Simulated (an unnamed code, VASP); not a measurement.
# Hf16O31: VASP beside the unnamed code

Wanted: the spread between two codes on one cell, functional and k mesh. The structure shown is the end of the VASP relaxation below.

Method: plane waves, with VASP 6.6.1 beside it; single point at PBEsol, in the unnamed code.

## 1. Starting point

The cell holds 47 atoms: 16 Hf and 31 O. Its edges and angles: a = 9.447 Å, b = 8.418 Å, c = 9.447 Å, α = 110.8°, β = 113.9°, γ = 108.2°. It derives from HfO2. Nearest the centre at fractional (0.572, 0.621, 0.261): O41 at 0.93 Å, Hf14 at 1.88 Å, Hf1 at 1.91 Å, O34 at 2.51 Å, O29 at 2.68 Å, Hf7 at 2.69 Å, O36 at 2.75 Å, O32 at 2.88 Å. The cell carries charge +2.

## 2. VASP: relaxation, PBEsol

This run makes the geometry at which the two programs are then compared.

Lines of VASP's logs that name or quote its potential files are left out.

Input file INCAR:

```
SYSTEM = Hf16O31
PREC = Normal
ENCUT = 400
EDIFF = 1E-05
NELM = 120
ISMEAR = 0
SIGMA = 0.05
LREAL = Auto
ALGO = Fast
GGA = PS
NELECT = 248
LASPH = .TRUE.
LORBIT = 11
LWAVE = .FALSE.
LCHARG = .FALSE.
KPAR = 6
IBRION = 2
NSW = 60
ISIF = 2
EDIFFG = -0.05
POTIM = 0.4
MAXMIX = 40
ISYM = 0
```

Input file POSCAR:

```
Hf16O31
1.0
   -5.9673531358      5.1550931105      5.2013982441
    4.2103679994     -5.1550931105      5.1530429207
    5.9673531358      5.1550931105     -5.2013982441
Hf O
16 31
Direct
    0.5841125582      0.4937582805      0.3694219888
    0.0844839709      0.9907634290      0.3663805984
    0.0837039105      0.4920919005      0.8672311984
    0.5829915034      0.9941468759      0.8678543099
    0.8734570856      0.7551255861      0.8376251343
    0.3742290571      0.2581938629      0.8407075827
    0.3742214995      0.7561471041      0.3375164553
    0.8791656772      0.2594110802      0.3418545972
    0.4140960669      0.5019205631      0.6239071014
    0.9189538391      0.0073320220      0.6326183758
    0.9152555550      0.5110021438      0.1348436594
    0.4206782019      0.0132128184      0.1384549342
    0.1224101703      0.2416904347      0.1562976270
    0.6215875545      0.7409930731      0.1580551433
    0.6232648660      0.2419613154      0.6584424671
    0.1243793472      0.7413674155      0.6605374619
    0.0072232096      0.9582204767      0.1206457770
    0.0053112474      0.4535666547      0.6172850548
    0.5045655575      0.9601300282      0.6175973883
    0.6582929309      0.7929287876      0.7959822243
    0.1599532735      0.2915604455      0.7988565957
    0.1607969899      0.7904339490      0.2966023655
    0.6596105083      0.2904078179      0.2999350725
    0.4969339802      0.5435081753      0.8851343203
    0.9970729005      0.0426524495      0.8823069115
    0.9916052566      0.5420911091      0.3829554470
    0.4957641212      0.0452201259      0.3815352571
    0.3332055709      0.2039934034      0.1982696081
    0.8387668199      0.7066149425      0.2042942920
    0.8404475252      0.2073797307      0.7024697921
    0.3390000009      0.7078363824      0.7036403715
    0.8593863403      0.7086966314      0.5955170985
    0.3589992797      0.2108053760      0.5940450114
    0.3620987481      0.7169229159      0.0944083061
    0.8653449082      0.2168250645      0.0961871283
    0.3757964531      0.5330136096      0.3959305438
    0.8788881631      0.0375932425      0.4003841897
    0.8816963031      0.5379063425      0.8975783150
    0.3790646417      0.0341368914      0.8972364795
    0.1375941405      0.2881269077      0.4044108314
    0.6305970300      0.7831102672      0.4044870901
    0.6413213914      0.2846396226      0.9110923180
    0.1378139400      0.7813127324      0.9036729045
    0.6199294656      0.4645164485      0.6011255199
    0.1197750569      0.9631093482      0.6023014955
    0.1171156094      0.4604870163      0.1000197041
    0.6152882708      0.9618458211      0.1000864471
```

Input file KPOINTS:

```
Automatic mesh
0
Gamma
2 2 2
0 0 0
```

PAW data sets: Hf and O (PBE family, release 64).

Launch:

```sh
$ mpirun -np 6 vasp_std
```

Numbers of over 12 decimals in the logs are rounded to 6 here.

Output:

```text
[banner, memory and clock lines left out]
running    6 mpi-ranks, on    1 nodes
[...]
|                                                                             |
|           W    W    AA    RRRRR   N    N  II  N    N   GGGG   !!!           |
|           W    W   A  A   R    R  NN   N  II  NN   N  G    G  !!!           |
|           W    W  A    A  R    R  N N  N  II  N N  N  G       !!!           |
|           W WW W  AAAAAA  RRRRR   N  N N  II  N  N N  G  GGG   !            |
|           WW  WW  A    A  R   R   N   NN  II  N   NN  G    G                |
|           W    W  A    A  R    R  N    N  II  N    N   GGGG   !!!           |
|                                                                             |
|     For optimal performance we recommend to set                             |
|       NCORE = 2 up to number-of-cores-per-socket                            |
|     NCORE specifies how many cores store one orbital (NPAR=cpu/NCORE).      |
|     This setting can greatly improve the performance of VASP for DFT.       |
[...]
RMM:   5    -0.511693189104E+03   -0.92936E-05   -0.16294E-03  2708   0.739E-02    0.651E-02
RMM:   6    -0.511693176899E+03    0.12205E-04   -0.21338E-04  2419   0.308E-02    0.478E-02
RMM:   7    -0.511693181994E+03   -0.50953E-05   -0.12421E-04  2212   0.224E-02    0.399E-02
RMM:   8    -0.511693178901E+03    0.30931E-05   -0.36607E-05  1777   0.128E-02
  16 F= -.51169318E+03 E0= -.51169318E+03  d E =-.719202E-02
[... from here on, the cycles between the ionic steps are left out ...]
  17 F= -.51169324E+03 E0= -.51169324E+03  d E =-.725244E-02
  18 F= -.51169744E+03 E0= -.51169744E+03  d E =-.420476E-02
  19 F= -.51169751E+03 E0= -.51169751E+03  d E =-.427191E-02
  20 F= -.51169942E+03 E0= -.51169942E+03  d E =-.191329E-02
  21 F= -.51169948E+03 E0= -.51169948E+03  d E =-.197222E-02
  22 F= -.51170097E+03 E0= -.51170097E+03  d E =-.148217E-02
  23 F= -.51170102E+03 E0= -.51170102E+03  d E =-.153884E-02
  24 F= -.51170189E+03 E0= -.51170189E+03  d E =-.866589E-03
  25 F= -.51170200E+03 E0= -.51170200E+03  d E =-.979803E-03
  26 F= -.51170291E+03 E0= -.51170291E+03  d E =-.903332E-03
 trial-energy change:   -0.000903  1 .order   -0.000993   -0.001544   -0.000441
 step:   1.0350(harm=  1.0350)  dis= 0.00576  next Energy=  -511.703083 (dE=-0.108E-02)
 reached required accuracy - stopping structural energy minimisation
```

OUTCAR, selected parts (step 2):

```text
  Total      -33.9407140    -37.0321055    -36.8450678      3.5680094     -0.1379084      1.8363922
  in kB     -100.1770168   -109.3013497   -108.7493025     10.5310849     -0.4070406      5.4201656
  external PRESSURE =    -106.0758897 kB  Pullay stress =       0.0000000 kB

 POSITION                                       TOTAL-FORCE (eV/Angst)
 -----------------------------------------------------------------------------------
      0.93030      2.52043      3.54869         0.015850      0.026338      0.001134
      5.86538     -2.84383      3.59743         0.013524     -0.001673      0.018192
      6.74470      2.38873     -1.55072         0.015623     -0.009979      0.003699
      5.86589      2.36628      3.64746        -0.008989     -0.024042     -0.001623
      3.01574      4.98412      4.09117        -0.009215     -0.004290     -0.012702
      3.65225      4.85138     -1.13223        -0.022750      0.022370      0.013218
      2.97164     -0.24742      4.07745         0.023120      0.011523     -0.003636
     -2.07237      4.92114      4.15304        -0.011306      0.005359      0.007409
      3.48866      2.80310      1.45045        -0.004543      0.006280      0.004234
     -1.67770      7.99076      1.50582         0.012980     -0.028412     -0.013231
     -2.53658      2.78188      6.70093         0.014164      0.007368     -0.008132
     -1.64493      2.74184      1.55141         0.003359      0.000750     -0.001645
      1.27059      0.20113      1.07318        -0.018402      0.002373      0.013629
      0.41908      0.11609      6.37857        -0.006658      0.004656      0.009853
[...]
-----------------------------------------------------------------------------------
    total drift:                               -0.118504     -0.061516     -0.018963

  FREE ENERGIE OF THE ION-ELECTRON SYSTEM (eV)
  ---------------------------------------------------
  free  energy   TOTEN  =      -511.7029054246 eV

  energy  without entropy=     -511.7029054246  energy(sigma->0) =     -511.70290542

 reached required accuracy - stopping structural energy minimisation

[... 2 further parts left out ...]
```

The cell is charged against a uniform background. The data set Hf keeps the semicore shell frozen, which is cheaper and a little less accurate.

## 3. The unnamed code: single point, PBEsol

The unnamed code runs on its default PAW (the set named soft_2) files.

The same cell, functional, mesh and smearing now go to the unnamed code, which takes its cutoff from its data sets.

Input file input.yaml:

```yaml
crystal:
  lattice:
    - [-5.96735314, 5.15509311, 5.20139824]
    - [4.210368, -5.15509311, 5.15304292]
    - [5.96735314, 5.15509311, -5.20139824]
  atoms:
    - { symbol: Hf, position: [0.58788569, 0.49411732, 0.39515185] }
    - { symbol: Hf, position: [0.07457577, 0.98718849, 0.36095911] }
    - { symbol: Hf, position: [0.08489914, 0.49056546, 0.86903872] }
    - { symbol: Hf, position: [0.58474728, 0.99290892, 0.8671799] }
    - { symbol: Hf, position: [0.88023384, 0.76162726, 0.84822841] }
    - { symbol: Hf, position: [0.36278422, 0.23248752, 0.81078764] }
    - { symbol: Hf, position: [0.37147271, 0.75571507, 0.33624766] }
    - { symbol: Hf, position: [0.8777689, 0.26597363, 0.34282254] }
    - { symbol: Hf, position: [0.41367226, 0.50904728, 0.63912945] }
    - { symbol: Hf, position: [0.91980999, 0.00492639, 0.63518791] }
    - { symbol: Hf, position: [0.91633122, 0.50889151, 0.13219752] }
    - { symbol: Hf, position: [0.41513075, 0.01333107, 0.13007025] }
    - { symbol: Hf, position: [0.12381874, 0.24715927, 0.16235558] }
    - { symbol: Hf, position: [0.6279717, 0.76435202, 0.15889886] }
    - { symbol: Hf, position: [0.62964833, 0.2382999, 0.66037594] }
    - { symbol: Hf, position: [0.12440338, 0.73987546, 0.66128823] }
    - { symbol: O, position: [0.01012091, 0.96160549, 0.12123675] }
    - { symbol: O, position: [0.00158761, 0.45548401, 0.61876769] }
    - { symbol: O, position: [0.5074977, 0.95323379, 0.61612802] }
    - { symbol: O, position: [0.66041024, 0.78898292, 0.80703078] }
    - { symbol: O, position: [0.16834616, 0.28762835, 0.81148934] }
    - { symbol: O, position: [0.15965711, 0.79365111, 0.29496147] }
    - { symbol: O, position: [0.65880251, 0.30672412, 0.28685228] }
    - { symbol: O, position: [0.48815006, 0.53015049, 0.89236914] }
    - { symbol: O, position: [0.98873644, 0.04320342, 0.8828147] }
    - { symbol: O, position: [0.0024502, 0.54816912, 0.38583253] }
    - { symbol: O, position: [0.49762133, 0.04547519, 0.37938123] }
    - { symbol: O, position: [0.34059936, 0.22053297, 0.18649846] }
    - { symbol: O, position: [0.82794634, 0.70059243, 0.19616534] }
    - { symbol: O, position: [0.83908472, 0.20065296, 0.69732597] }
    - { symbol: O, position: [0.34197667, 0.70849709, 0.7154681] }
    - { symbol: O, position: [0.86554723, 0.71805703, 0.60398511] }
    - { symbol: O, position: [0.35722382, 0.20820735, 0.58732698] }
    - { symbol: O, position: [0.36486716, 0.71441721, 0.09330131] }
    - { symbol: O, position: [0.86200109, 0.21762748, 0.09449505] }
    - { symbol: O, position: [0.38023223, 0.53937815, 0.40768549] }
    - { symbol: O, position: [0.8784461, 0.03893882, 0.39904303] }
    - { symbol: O, position: [0.88175009, 0.53092846, 0.89600002] }
    - { symbol: O, position: [0.37863685, 0.03666708, 0.8935411] }
    - { symbol: O, position: [0.13572986, 0.28598639, 0.40724955] }
    - { symbol: O, position: [0.62396665, 0.74183287, 0.36976918] }
    - { symbol: O, position: [0.63395724, 0.28425726, 0.90201803] }
    - { symbol: O, position: [0.14037258, 0.78728009, 0.90928933] }
    - { symbol: O, position: [0.61869212, 0.46395505, 0.60773782] }
    - { symbol: O, position: [0.11302532, 0.95580179, 0.59298859] }
    - { symbol: O, position: [0.1221152, 0.4668171, 0.1043349] }
    - { symbol: O, position: [0.62154564, 0.97750843, 0.10673564] }
total_charge: 2
hamiltonian:
  xc: pbesol
  pseudopotentials: { kind: paw }
kpoints:
  mp_grid: { grid: [2, 2, 2] }
scf:
  occupations: { method: gaussian, width: 0.05 }
  n_extra_bands: 15
output:
  forces: true
  eigenvalues: true
```

Launch:

```sh
$ dft run input.yaml --threads 8 --pin off --max-ram 18432MiB --backend cpu --events-out ev --progress --plain --runs-dir out
```

Output:

```text
scf.n_extra_bands = 15 over 300 filled bands (N_el = 600.0): the run solves 315 bands
Engine: dft, aarch64-unknown-linux-gnu
Pseudopotentials: kind: paw
Pseudopotential: Hf, paw, valence charge 26, recommended cutoff 420 eV (normal), Hf.paw
Pseudopotential: O, paw, valence charge 6, recommended cutoff 420 eV (normal), O.paw
Functional definition: PBEsol
  exchange = pbesol_x
  correlation = pbesol_c
Crystal: 47 atoms, lattice volume = 542.830 Å³
Basis set: ecut = 420 eV, 10581 PW (Γ), exchange–correlation on 128×120×128 points (8 copies of the dense FFT grid, shifted against one another)
Bands: 315, of which v1, the nominal top of the filled ones, is band 300 counted from 1 (299 counted from 0)
Symmetry: 1 space group operations
Space group: P1 (ITA 1), of the structure as read, at distance tolerance 8.2e-5 Å
k-points: 8
Non-local potential: Hf, projectors of the file, l = 0: 3, l = 1: 2, l = 2: 2, l = 3: 3
Non-local potential: O, projectors of the file, l = 0: 2, l = 1: 2, l = 2: 1
PAW form: soft (Blöchl's): semilocal exchange-correlation on the pseudo side does not see the compensation charge
PAW frozen core: Hf, regenerated for the run's functional, and the local potential with it (the file was generated under x = pbe(κ = 0.804, μ = 0.219515), c = pbe(β = 0.066725))
PAW frozen core: O, regenerated for the run's functional, and the local potential with it (the file was generated under x = pbe(κ = 0.804, μ = 0.219515), c = pbe(β = 0.066725))
PAW one-centre angular grid: Hf, 590 points (default); XC on 64 Gauss nodes
PAW one-centre angular grid: O, 110 points (default); XC on 64 Gauss nodes
Initial density: superposition of atomic densities (neutral atoms scaled as one to the charged cell's electrons: chi_scale 0, normalization atom), corrected by the library's trained network
Initial wavefunctions: pseudopotential atomic-orbital guess
Functional: x = pbesol(κ = 0.804, μ = 0.123457), c = pbesol(β = 0.046)
SCF iter   1: F=—  HF=-267075.359267 eV  |F-HF|=—  |Δ(HF+E_count)|=         —  Δρ=2.46e-2  dr2=3.46e0  ethr=1.77e-3  ⟨swp⟩=4.9  Hψ=8370  notcnv=0
preconditioner: auto → Resta (q_TF=auto, 2.774 Å⁻¹)  ε∞=6.3  [insulator: Δε(μ)=3.595 eV  Ē_g=16.573 eV  σ=0.050 eV  W_gap=1.00  n_scr=202 (ndim 8)  ℏωp=38.0 eV  f_vac=0.081  D(μ)=0.00/eV (n_scr^D=0)  ε∞_Penn≈6.3]
SCF iter   2: F=—  HF=-267074.465214 eV  |F-HF|=—  |Δ(HF+E_count)|=   8.94e-1  Δρ=7.54e-3  dr2=3.89e-1  ethr=5.77e-4  ⟨swp⟩=3.0  Hψ=5656  notcnv=0  defer=64
SCF iter   3: F=—  HF=-267074.328838 eV  |F-HF|=—  |Δ(HF+E_count)|=   1.36e-1  Δρ=4.04e-3  dr2=1.67e-1  ethr=6.48e-5  ⟨swp⟩=2.0  Hψ=4152  notcnv=0  defer=64
SCF iter   4: F=—  HF=-267074.293930 eV  |F-HF|=—  |Δ(HF+E_count)|=   3.49e-2  Δρ=1.69e-3  dr2=2.55e-2  ethr=2.78e-5  ⟨swp⟩=2.0  Hψ=4912  notcnv=0  defer=64
SCF iter   5: F=—  HF=-267074.294892 eV  |F-HF|=—  |Δ(HF+E_count)|=   9.62e-4  Δρ=8.12e-4  dr2=8.08e-3  ethr=4.26e-6  ⟨swp⟩=2.0  Hψ=3754  notcnv=0  defer=64
SCF iter   6: F=—  HF=-267074.293921 eV  |F-HF|=—  |Δ(HF+E_count)|=   9.71e-4  Δρ=2.77e-4  dr2=7.17e-4  ethr=1.35e-6  ⟨swp⟩=2.0  Hψ=4864  notcnv=0  defer=64
SCF iter   7: F=—  HF=-267074.294471 eV  |F-HF|=—  |Δ(HF+E_count)|=   5.50e-4  Δρ=3.03e-4  dr2=4.36e-4  ethr=1.19e-7  ⟨swp⟩=2.0  Hψ=4856  notcnv=0  defer=64
SCF iter   8: F=—  HF=-267074.294440 eV  |F-HF|=—  |Δ(HF+E_count)|=   3.14e-5  Δρ=6.46e-5  dr2=2.28e-5  ethr=7.27e-8  ⟨swp⟩=2.0  Hψ=4824  notcnv=0  defer=64
SCF iter   9: F=—  HF=-267074.293727 eV  |F-HF|=—  |Δ(HF+E_count)|=   7.13e-4  Δρ=2.09e-5  dr2=2.92e-6  ethr=3.79e-9  ⟨swp⟩=2.0  Hψ=4920  notcnv=0  defer=64
SCF iter  10: F=—  HF=-267074.293729 eV  |F-HF|=—  |Δ(HF+E_count)|=   2.32e-6  Δρ=1.40e-5  dr2=1.35e-6  ethr=4.87e-10  ⟨swp⟩=3.0  Hψ=4877  notcnv=0  defer=64
SCF iter  11: F=—  HF=-267074.293729 eV  |F-HF|=—  |Δ(HF+E_count)|=   7.57e-8  Δρ=4.64e-6  dr2=1.38e-7  ethr=2.25e-10  ⟨swp⟩=2.0  Hψ=4856  notcnv=0  defer=64
SCF iter  12: F=-267074.293729 eV  HF=-267074.293729 eV  |F-HF|=1.47e-8  |Δ(HF+E_count)|=   5.23e-8  Δρ=2.99e-6  dr2=3.91e-8  ethr=1.67e-11  ⟨swp⟩=10.0  Hψ=10183  notcnv=0
SCF 1 converged in 12 iterations: F = -267074.293729 eV  dr2 = 3.91e-8
  greatest PAW one-centre occupation: 0.999 electrons in one spin orbital (limit 2), on the Hf atom at site 8 (counted from 0), in its partial waves of l = 3
SCF converged after 12 iterations
Free energy (F): -267074.293729 eV
Harris-Foulkes:  -267074.293729 eV  (|F-HF|=1.47e-8)
Internal energy: -267074.293729 eV  (E = F + TS)
E sigma→0 (E₀):  -267074.293729 eV
Fermi energy:    15.985973 eV
--- Per-component energies (eV) ---
  E_band       = 66.971958
  E_kinetic    = 12149.698639
  E_local      = -98823.329814  (includes V_loc(G=0)·N_el)
  E_nonlocal   = -18298.687498
  E_hartree    = 45269.326100
  E_xc         = -7006.048485
  E_vxc        = -7134.722881  (∫ρ·V_xc dr)
  E_paw        = -113634.428713  (= ΣΔE_a)
  E_vpaw       = 21635.274659  (= ΣTr[D̂ρ^β])
  E_aug_tail   = 0.076674  (compensation charges beyond the density's cutoff)
  E_ewald      = -86752.012020
  E_core_change = 21.111390  (= ΣΔE_core)
  E_smearing   = -0.000000  (= −TS)
  E_closure    = 0.000000  (closes the sum)
  E_deformation_potential = 47.252936  (in the stress; not in F)
  Σ components = -267074.293729   (vs F -267074.293729, Δ=0.00e0)
--- Forces (eV/Å), atoms counted from 1 ---
  atom   1  Hf    -0.02102771     0.03171282     0.07801906
  atom   2  Hf    -0.04544897     0.03772984     0.09759908
  atom   3  Hf    -0.01084448    -0.02865363     0.07393631
  atom   4  Hf    -0.03584255    -0.00086559     0.07165694
  atom   5  Hf     0.03414551     0.03207803    -0.08123432
  atom   6  Hf     0.02909368     0.10108535    -0.01405054
  atom   7  Hf     0.02011344     0.03759263    -0.07205828
  atom   8  Hf     0.02012495     0.01380574    -0.07980763
  atom   9  Hf     0.05775487     0.00585171    -0.07413403
  atom  10  Hf     0.03878457    -0.08973342    -0.08154276
  atom  11  Hf     0.06661471    -0.02011839    -0.08321527
  atom  12  Hf     0.03682682    -0.03834165    -0.05366956
  atom  13  Hf     0.00793599    -0.00535351     0.08257761
  atom  14  Hf    -0.07373007     0.00975417    -0.03708123
  atom  15  Hf    -0.02871615    -0.02029485     0.09584962
  atom  16  Hf     0.00910966    -0.02557741     0.07165575
  atom  17  O     -0.04089420     0.03577003    -0.02900168
  atom  18  O     -0.00975785     0.01613078    -0.03197566
  atom  19  O     -0.04104063     0.00659985    -0.03901819
  atom  20  O      0.03165649     0.03178049     0.06260284
  atom  21  O      0.01051032     0.03662506     0.05273849
  atom  22  O      0.03778057     0.00160243     0.01318892
  atom  23  O      0.06288684    -0.03275455     0.06295954
  atom  24  O      0.05194010     0.02015918     0.00850207
[...]
atom  40  O      0.01793894     0.00035381     0.03079323
  atom  41  O     -0.04922233    -0.01050916    -0.01411652
  atom  42  O      0.04232877     0.00022021    -0.00196691
  atom  43  O      0.04704229     0.02706615     0.03305017
  atom  44  O     -0.08186822    -0.04637063     0.00003204
  atom  45  O     -0.01862197     0.02348077     0.00532665
  atom  46  O     -0.05622139     0.00558137    -0.02207970
  atom  47  O     -0.04250502     0.04206687    -0.07519215
  max |Σ_I F_I| component: 1.69e-5 eV/Å
--- Band table (eV; the first three rows and the last of 8) ---
  k-point 0: bands = [... 296 lower, 13.7627, 13.7872, 13.9915, 14.1848, 17.7871, 18.4931, 18.6925, 18.7701, ... 11 higher]
  k-point 1: bands = [... 296 lower, 13.7165, 13.7954, 13.9114, 13.9686, 17.9724, 18.5751, 18.6924, 18.7231, ... 11 higher]
  k-point 2: bands = [... 296 lower, 13.7030, 13.8263, 14.0013, 14.1039, 17.8338, 18.4328, 18.5828, 18.7589, ... 11 higher]
  k-point 7: bands = [... 296 lower, 13.7546, 13.8112, 13.8532, 14.1161, 17.8617, 18.2779, 18.6073, 18.6714, ... 11 higher]
```

It took 41 s on 8 threads of Arm Neoverse N1, shared host; peak memory 5.9 GiB.

## 4. Side by side

Known differences besides the PAW data sets themselves: the data sets hold 600 valence electrons in the unnamed code (default PAW (the set named soft_2) files) and 248 in VASP; the cutoff is 420 eV in the unnamed code and 400 eV in VASP (PREC = Normal, projectors in real space); the unnamed code makes its cores anew for this functional, VASP keeps those of its PBE data sets. Total energies have different zeros and are not compared.

Both answers:

| quantity | unnamed code | VASP | difference |
| --- | --- | --- | --- |
| gap on the k mesh (eV) | 3.602 | 3.535 | +0.067 |

At this near-relaxed geometry the largest component of a force difference is 112 meV/Å.

## 5. What moves the difference

The difference is large enough to ask for its cause, so further runs change the set-up of one program at a time, as the table lists.

| run | r.m.s. force difference (meV/Å) |
| --- | --- |
| as above | 40 |
| cores kept as stored, as VASP does, whose cores stay as stored | 40 |
| unnamed code's larger PAW set (cutoff 900 eV) | 41 |
| norm-conserving potentials (cutoff 1143 eV) | 57 |

Wall times of the further runs, in the table's order: the unnamed code 53 s, the unnamed code 2.4 min and the unnamed code 1.8 min, on 8 threads of Arm Neoverse N1, shared host.

## 6. Summary of results

```
r.m.s. force difference (single point, PBEsol)         : 40 meV/Å
difference in gap on the k mesh (single point, PBEsol) : 0.067 eV
```

What this shows: The r.m.s. force difference is 40 meV/Å (single point, PBEsol), beyond the 12 meV/Å picked in this series as the mark of a large difference. For single point, PBEsol: no further run halves the r.m.s. force difference; only the unnamed code's side was varied. How closely two codes agree says nothing of how well the functional describes the real material.

[Lines on the potential files, build, host, timing and source positions are cut from VASP's logs without a mark.]

[Logs are printed without paths, hosts, clocks, repeated set-up lines and the standing remarks that a program may print on its own settings, such as how far it seeks lower states.]

[Hosts, paths, dates, database ids (printed as entryN), source tags and the programs' standing remarks are cut or masked in the printed files.]
